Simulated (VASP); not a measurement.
# GdZr (P-6m2) in VASP: single point with r2SCAN+U

Aim: the single point of GdZr with r2SCAN+U.

All numbers are computed with VASP 6.6.1; they aren't measurements. Logs are shortened: lines on timing, memory, paths and dates and some standing lists are left out, and cuts for length are marked.

### 1 The cell of the first run

The structure is hexagonal, space group P-6m2 (No. 187). Conventional cell: a = 3.394 Å, b = 3.394 Å, c = 5.446 Å, α = 90.00°, β = 90.00°, γ = 120.00°. Within 4.4 Å of Gd (site symmetry -6m2) lie 6 Zr at 3.35 Å and 6 Gd at 3.39 Å. Within 4.4 Å of Zr (site symmetry -6m2) lie 6 Gd at 3.35 Å and 6 Zr at 3.39 Å.

### 2 Single point, r2SCAN+U, collinear spin, ferromagnetic start

File POSCAR:

```
GdZr
1.0
    3.3939075271      0.0000000000      0.0000000000
   -1.6969537635      2.9392101365      0.0000000000
    0.0000000000      0.0000000000      5.4461740000
Gd Zr
1 1
Direct
    0.6666666667      0.3333333333      0.5000000000
    0.3333333333      0.6666666667      0.0000000000
```

File INCAR.step1:

```
SYSTEM = GdZr
  ALGO = Normal
  EDIFF = 1E-4
  ENCUT = 520
  GGA = PE
  ISMEAR = -1
  ISPIN = 2
  LASPH = .True.
  LCHARG = .False.
  LDAU = .True.
  LDAUJ = 0 0
  LDAUL = 3 -1
  LDAUTYPE = 2
  LDAUU = 1 0
  LMAXMIX = 6
  LREAL = .False.
  LWAVE = .True.
  MAGMOM = 7 0
  NBANDS = 26
  NELM = 150
  PREC = Accurate
  SIGMA = 0.05
```

File INCAR.step2:

```
SYSTEM = GdZr
  ALGO = Normal
  EDIFF = 1E-6
  ENCUT = 520
  ISIF = 2
  ISMEAR = -1
  ISPIN = 2
  ISTART = 1
  LASPH = .True.
  LCHARG = .True.
  LDAU = .True.
  LDAUJ = 0 0
  LDAUL = 3 -1
  LDAUPRINT = 1
  LDAUTYPE = 2
  LDAUU = 1 0
  LELF = .True.
  LMAXMIX = 6
  LMIXTAU = .True.
  LORBIT = 11
  LREAL = .False.
  LVHAR = .True.
  LWAVE = .False.
  MAGMOM = 7 0
  METAGGA = R2SCAN
  NBANDS = 26
  NELM = 150
  PREC = Accurate
  SIGMA = 0.05
```

File KPOINTS:

```
k-points
0
Gamma
  11 11 6
  0 0 0
```

Potentials or basis: VASP PAW PBE potentials, release 64 (Gd, Zr_sv).

The run is started by

```sh
cat potpaw_PBE.64/Gd/POTCAR potpaw_PBE.64/Zr_sv/POTCAR > POTCAR
cp INCAR.step1 INCAR
mpirun -np 1 vasp_std > vasp.out
cp INCAR.step2 INCAR
mpirun -np 1 vasp_std > vasp.out
```

OUTCAR:

```text
SYSTEM = GdZr
   EDIFF = 1E-6
   ENCUT = 520
   ISIF = 2
   ISMEAR = -1
   ISPIN = 2
   ISTART = 1
   LASPH = .True.
   LORBIT = 11
   LREAL = .False.
   METAGGA = R2SCAN
   NELM = 150
   PREC = Accurate

 ion  position               nearest neighbor table
   1  0.667  0.333  0.500-   2 3.35   2 3.35   2 3.35   2 3.35   2 3.35   2 3.35
   2  0.333  0.667  0.000-   1 3.35   1 3.35   1 3.35   1 3.35   1 3.35   1 3.35

  LATTYP: Found a hexagonal cell.
 ALAT       =     3.3939075271
 C/A-ratio  =     1.6046913348

  Lattice vectors:

 A1 = (   3.3939075271,   0.0000000000,   0.0000000000)
 A2 = (  -1.6969537635,   2.9392101365,   0.0000000000)
 A3 = (   0.0000000000,   0.0000000000,   5.4461740000)

Analysis of symmetry for initial positions (statically):
=====================================================================
 Subroutine PRICEL returns:
 Original cell was already a primitive cell.

 Routine SETGRP: Setting up the symmetry group for a
 hexagonal supercell.

 Subroutine GETGRP returns: Found 12 space group operations
 (whereof 12 operations were pure point group operations)
 out of a pool of 24 trial point group operations.

The static configuration has the point symmetry D_3h.

Analysis of symmetry for dynamics (positions and initial velocities):
=====================================================================
 Subroutine PRICEL returns:
 Original cell was already a primitive cell.

 Routine SETGRP: Setting up the symmetry group for a
 hexagonal supercell.

 Subroutine GETGRP returns: Found 12 space group operations
 (whereof 12 operations were pure point group operations)
 out of a pool of 24 trial point group operations.

The dynamic configuration has the point symmetry D_3h.
[... 188 lines left out ...]
  o =  0.9870  v = -0.0000  0.0000 -0.0000 -0.0000  0.0000  0.0000  1.0000  0.0000  0.0000  0.0000  0.0000  0.0000  0.0000  0.0000      0.0000  0.0000  0.0000  0.0000  0.0000  0.0000  0.0000  0.0000  0.0000  0.0000  0.0000  0.0000  0.0000  0.0000
  o =  0.9874  v =  0.0000  0.0000  0.9453 -0.0000 -0.3262 -0.0000  0.0000  0.0000  0.0000  0.0000  0.0000  0.0000  0.0000  0.0000      0.0000  0.0000  0.0000  0.0000  0.0000  0.0000  0.0000  0.0000  0.0000  0.0000  0.0000  0.0000  0.0000  0.0000
  o =  0.9874  v = -0.0000  0.0000 -0.3262 -0.0000 -0.9453 -0.0000  0.0000  0.0000  0.0000  0.0000  0.0000  0.0000  0.0000  0.0000      0.0000  0.0000  0.0000  0.0000  0.0000  0.0000  0.0000  0.0000  0.0000  0.0000  0.0000  0.0000  0.0000  0.0000
  o =  0.9877  v = -0.0000 -0.9994 -0.0000 -0.0000 -0.0000  0.0344  0.0000  0.0000  0.0000  0.0000  0.0000  0.0000  0.0000  0.0000      0.0000  0.0000  0.0000  0.0000  0.0000  0.0000  0.0000  0.0000  0.0000  0.0000  0.0000  0.0000  0.0000  0.0000
  o =  0.9877  v = -0.0000  0.0344  0.0000  0.0000  0.0000  0.9994 -0.0000  0.0000  0.0000  0.0000  0.0000  0.0000  0.0000  0.0000      0.0000  0.0000  0.0000  0.0000  0.0000  0.0000  0.0000  0.0000  0.0000  0.0000  0.0000  0.0000  0.0000  0.0000
  o =  0.9886  v = -1.0000  0.0000  0.0000  0.0000  0.0000 -0.0000 -0.0000  0.0000  0.0000  0.0000  0.0000  0.0000  0.0000  0.0000      0.0000  0.0000  0.0000  0.0000  0.0000  0.0000  0.0000  0.0000  0.0000  0.0000  0.0000  0.0000  0.0000  0.0000
  o =  0.9887  v =  0.0000 -0.0000  0.0000  1.0000 -0.0000 -0.0000  0.0000  0.0000  0.0000  0.0000  0.0000  0.0000  0.0000  0.0000      0.0000  0.0000  0.0000  0.0000  0.0000  0.0000  0.0000  0.0000  0.0000  0.0000  0.0000  0.0000  0.0000  0.0000

 number of electron      30.0000005 magnetization       7.5508045

 Free energy of the ion-electron system (eV)
  ---------------------------------------------------
  ext. energy  EPLUGINS =         0.00000000
  ---------------------------------------------------
  free energy    TOTEN  =       -63.45701745 eV

  energy without entropy =      -63.44077851  energy(sigma->0) =      -63.44889798

 E-fermi :   5.6178     XC(G=0): -11.4057

 val. band max:        5.6045912924   @ k =   0.3636   0.0909   0.1667
 cond. band min:       5.6443036263   @ k =   0.2727   0.1818   0.3333
 fundamental gap:      0.0397123339
 Fermi energy:         5.6178212296

 spin component 1

 k-point     1 :       0.0000    0.0000    0.0000
  band No.  band energies     occupation
      1     -44.9121      1.00000
      2     -41.0964      1.00000
      3     -22.2879      1.00000
      4     -21.9813      1.00000
      5     -21.9813      1.00000
      6     -17.7593      1.00000
[... 1385 lines left out ...]
     25      11.0390      0.00000
     26      12.1736      0.00000

 [... further k-points ...]

------------------------ aborting loop because EDIFF is reached ----------------------------------------

  FORCE on cell =-STRESS in cart. coord.  units (eV):
  Direction    XX          YY          ZZ          XY          YZ          ZX
  --------------------------------------------------------------------------------------
  -------------------------------------------------------------------------------------
  Total        0.2063260      0.2063260      0.0861352      0.0000000      0.0000000      0.0000000
  in kB        6.0847443      6.0847443      2.5402061      0.0000000      0.0000000      0.0000000
  external PRESSURE =       4.9032315 kB  Pullay stress =       0.0000000 kB

 VOLUME and BASIS-vectors are now :
 -----------------------------------------------------------------------------
  energy-cutoff  :      520.00
  volume of cell :       54.33
      direct lattice vectors                 reciprocal lattice vectors
     3.393907527  0.000000000  0.000000000     0.294645624  0.170113730  0.000000000
    -1.696953764  2.939210136  0.000000000     0.000000000  0.340227460  0.000000000
     0.000000000  0.000000000  5.446174000     0.000000000  0.000000000  0.183615140

 POSITION                                       TOTAL-FORCE (eV/Angst)
 -----------------------------------------------------------------------------------
      1.69695      0.97974      2.72309         0.000000     -0.000000      0.000000
     -0.00000      1.95947      0.00000        -0.000000      0.000000      0.000000
 -----------------------------------------------------------------------------------
    total drift:                               -0.000000      0.000000      0.000000

  FREE ENERGIE OF THE ION-ELECTRON SYSTEM (eV)
  ---------------------------------------------------
  free  energy   TOTEN  =       -63.4570174496 eV

  energy  without entropy=      -63.4407785053  energy(sigma->0) =      -63.44889798

 total charge

# of ion       s       p       d       f       tot
--------------------------------------------------
    1        2.083   5.603   0.659   6.937  15.282
    2        2.216   5.949   1.526   0.000   9.691
--------------------------------------------------
tot          4.299  11.551   2.185   6.937  24.973

 magnetization (x)

# of ion       s       p       d       f       tot
--------------------------------------------------
    1        0.009  -0.100   0.240   6.880   7.029
    2       -0.008   0.007  -0.125   0.000  -0.125
--------------------------------------------------
tot          0.001  -0.093   0.115   6.880   6.904
```

OUTCAR.step1:

```text
SYSTEM = GdZr
   EDIFF = 1E-4
   ENCUT = 520
   GGA = PE
   ISMEAR = -1
   ISPIN = 2
   LASPH = .True.
   LREAL = .False.
[... 1637 lines left out ...]
      1.69695      0.97974      2.72309        -0.000000      0.000000      0.000000
     -0.00000      1.95947      0.00000         0.000000     -0.000000      0.000000
 -----------------------------------------------------------------------------------
    total drift:                               -0.000000      0.000000      0.000000

  FREE ENERGIE OF THE ION-ELECTRON SYSTEM (eV)
  ---------------------------------------------------
  free  energy   TOTEN  =       -19.8962492000 eV

  energy  without entropy=      -19.8748826539  energy(sigma->0) =      -19.88556593
```

OSZICAR.step1:

```text
N       E                     dE             d eps       ncg     rms          rms(c)
DAV:   1     0.213349415721E+03    0.21335E+03   -0.11951E+04  9564   0.538E+03
DAV:   2     0.147655802299E+02   -0.19858E+03   -0.17972E+03  9518   0.542E+02
DAV:   3    -0.131038413834E+02   -0.27869E+02   -0.27091E+02 10750   0.140E+02
DAV:   4    -0.175629903635E+02   -0.44591E+01   -0.44147E+01 13042   0.414E+01
[... 13 lines left out ...]
DAV:  18    -0.198985687474E+02   -0.24123E-03   -0.16266E-03 11124   0.519E-01    0.800E-01
DAV:  19    -0.198968422913E+02    0.17265E-02   -0.38182E-03  8886   0.126E+00    0.652E-01
DAV:  20    -0.198960988398E+02    0.74345E-03   -0.46672E-03  9016   0.134E+00    0.191E-01
DAV:  21    -0.198962125281E+02   -0.11369E-03   -0.12330E-03 12032   0.218E-01    0.638E-01
DAV:  22    -0.198962492000E+02   -0.36672E-04   -0.97040E-05  4450   0.217E-01
   1 F= -.19896249E+02 E0= -.19885566E+02  d E =-.213665E-01  mag=     7.4328
```

It took 9.4 min on 1 thread of Intel Xeon Platinum 8488C (Sapphire Rapids), shared host; peak memory 0.34 GiB.

What came out:

```yaml
Free_energy: -63.4570 eV
Pressure: 0.5 GPa
Net_moment: 7.55 μB per cell
Site_moments: Gd +7.03; Zr -0.12 μB
Valence_electrons_inside_the_program's_atomic_spheres: Gd 15.28; Zr 9.69
```

Stress tensor (GPa, compression positive):
```
0.61 0.00 0.00
0.00 0.61 0.00
0.00 0.00 0.25
```

Eigenvalues of the final occupation matrices:
```tsv
site	spin	trace	eigenvalues
site 1 f	1	6.91	0.99 0.99 0.99 0.99 0.99 0.99 0.99
site 1 f	2	0.03	0.00 0.00 0.00 0.00 0.01 0.01 0.01
```

Caveat: the PAW data sets were made with another functional, which shifts forces and pressure a little; spin-orbit coupling is left out, which moves the levels of the heavy elements.
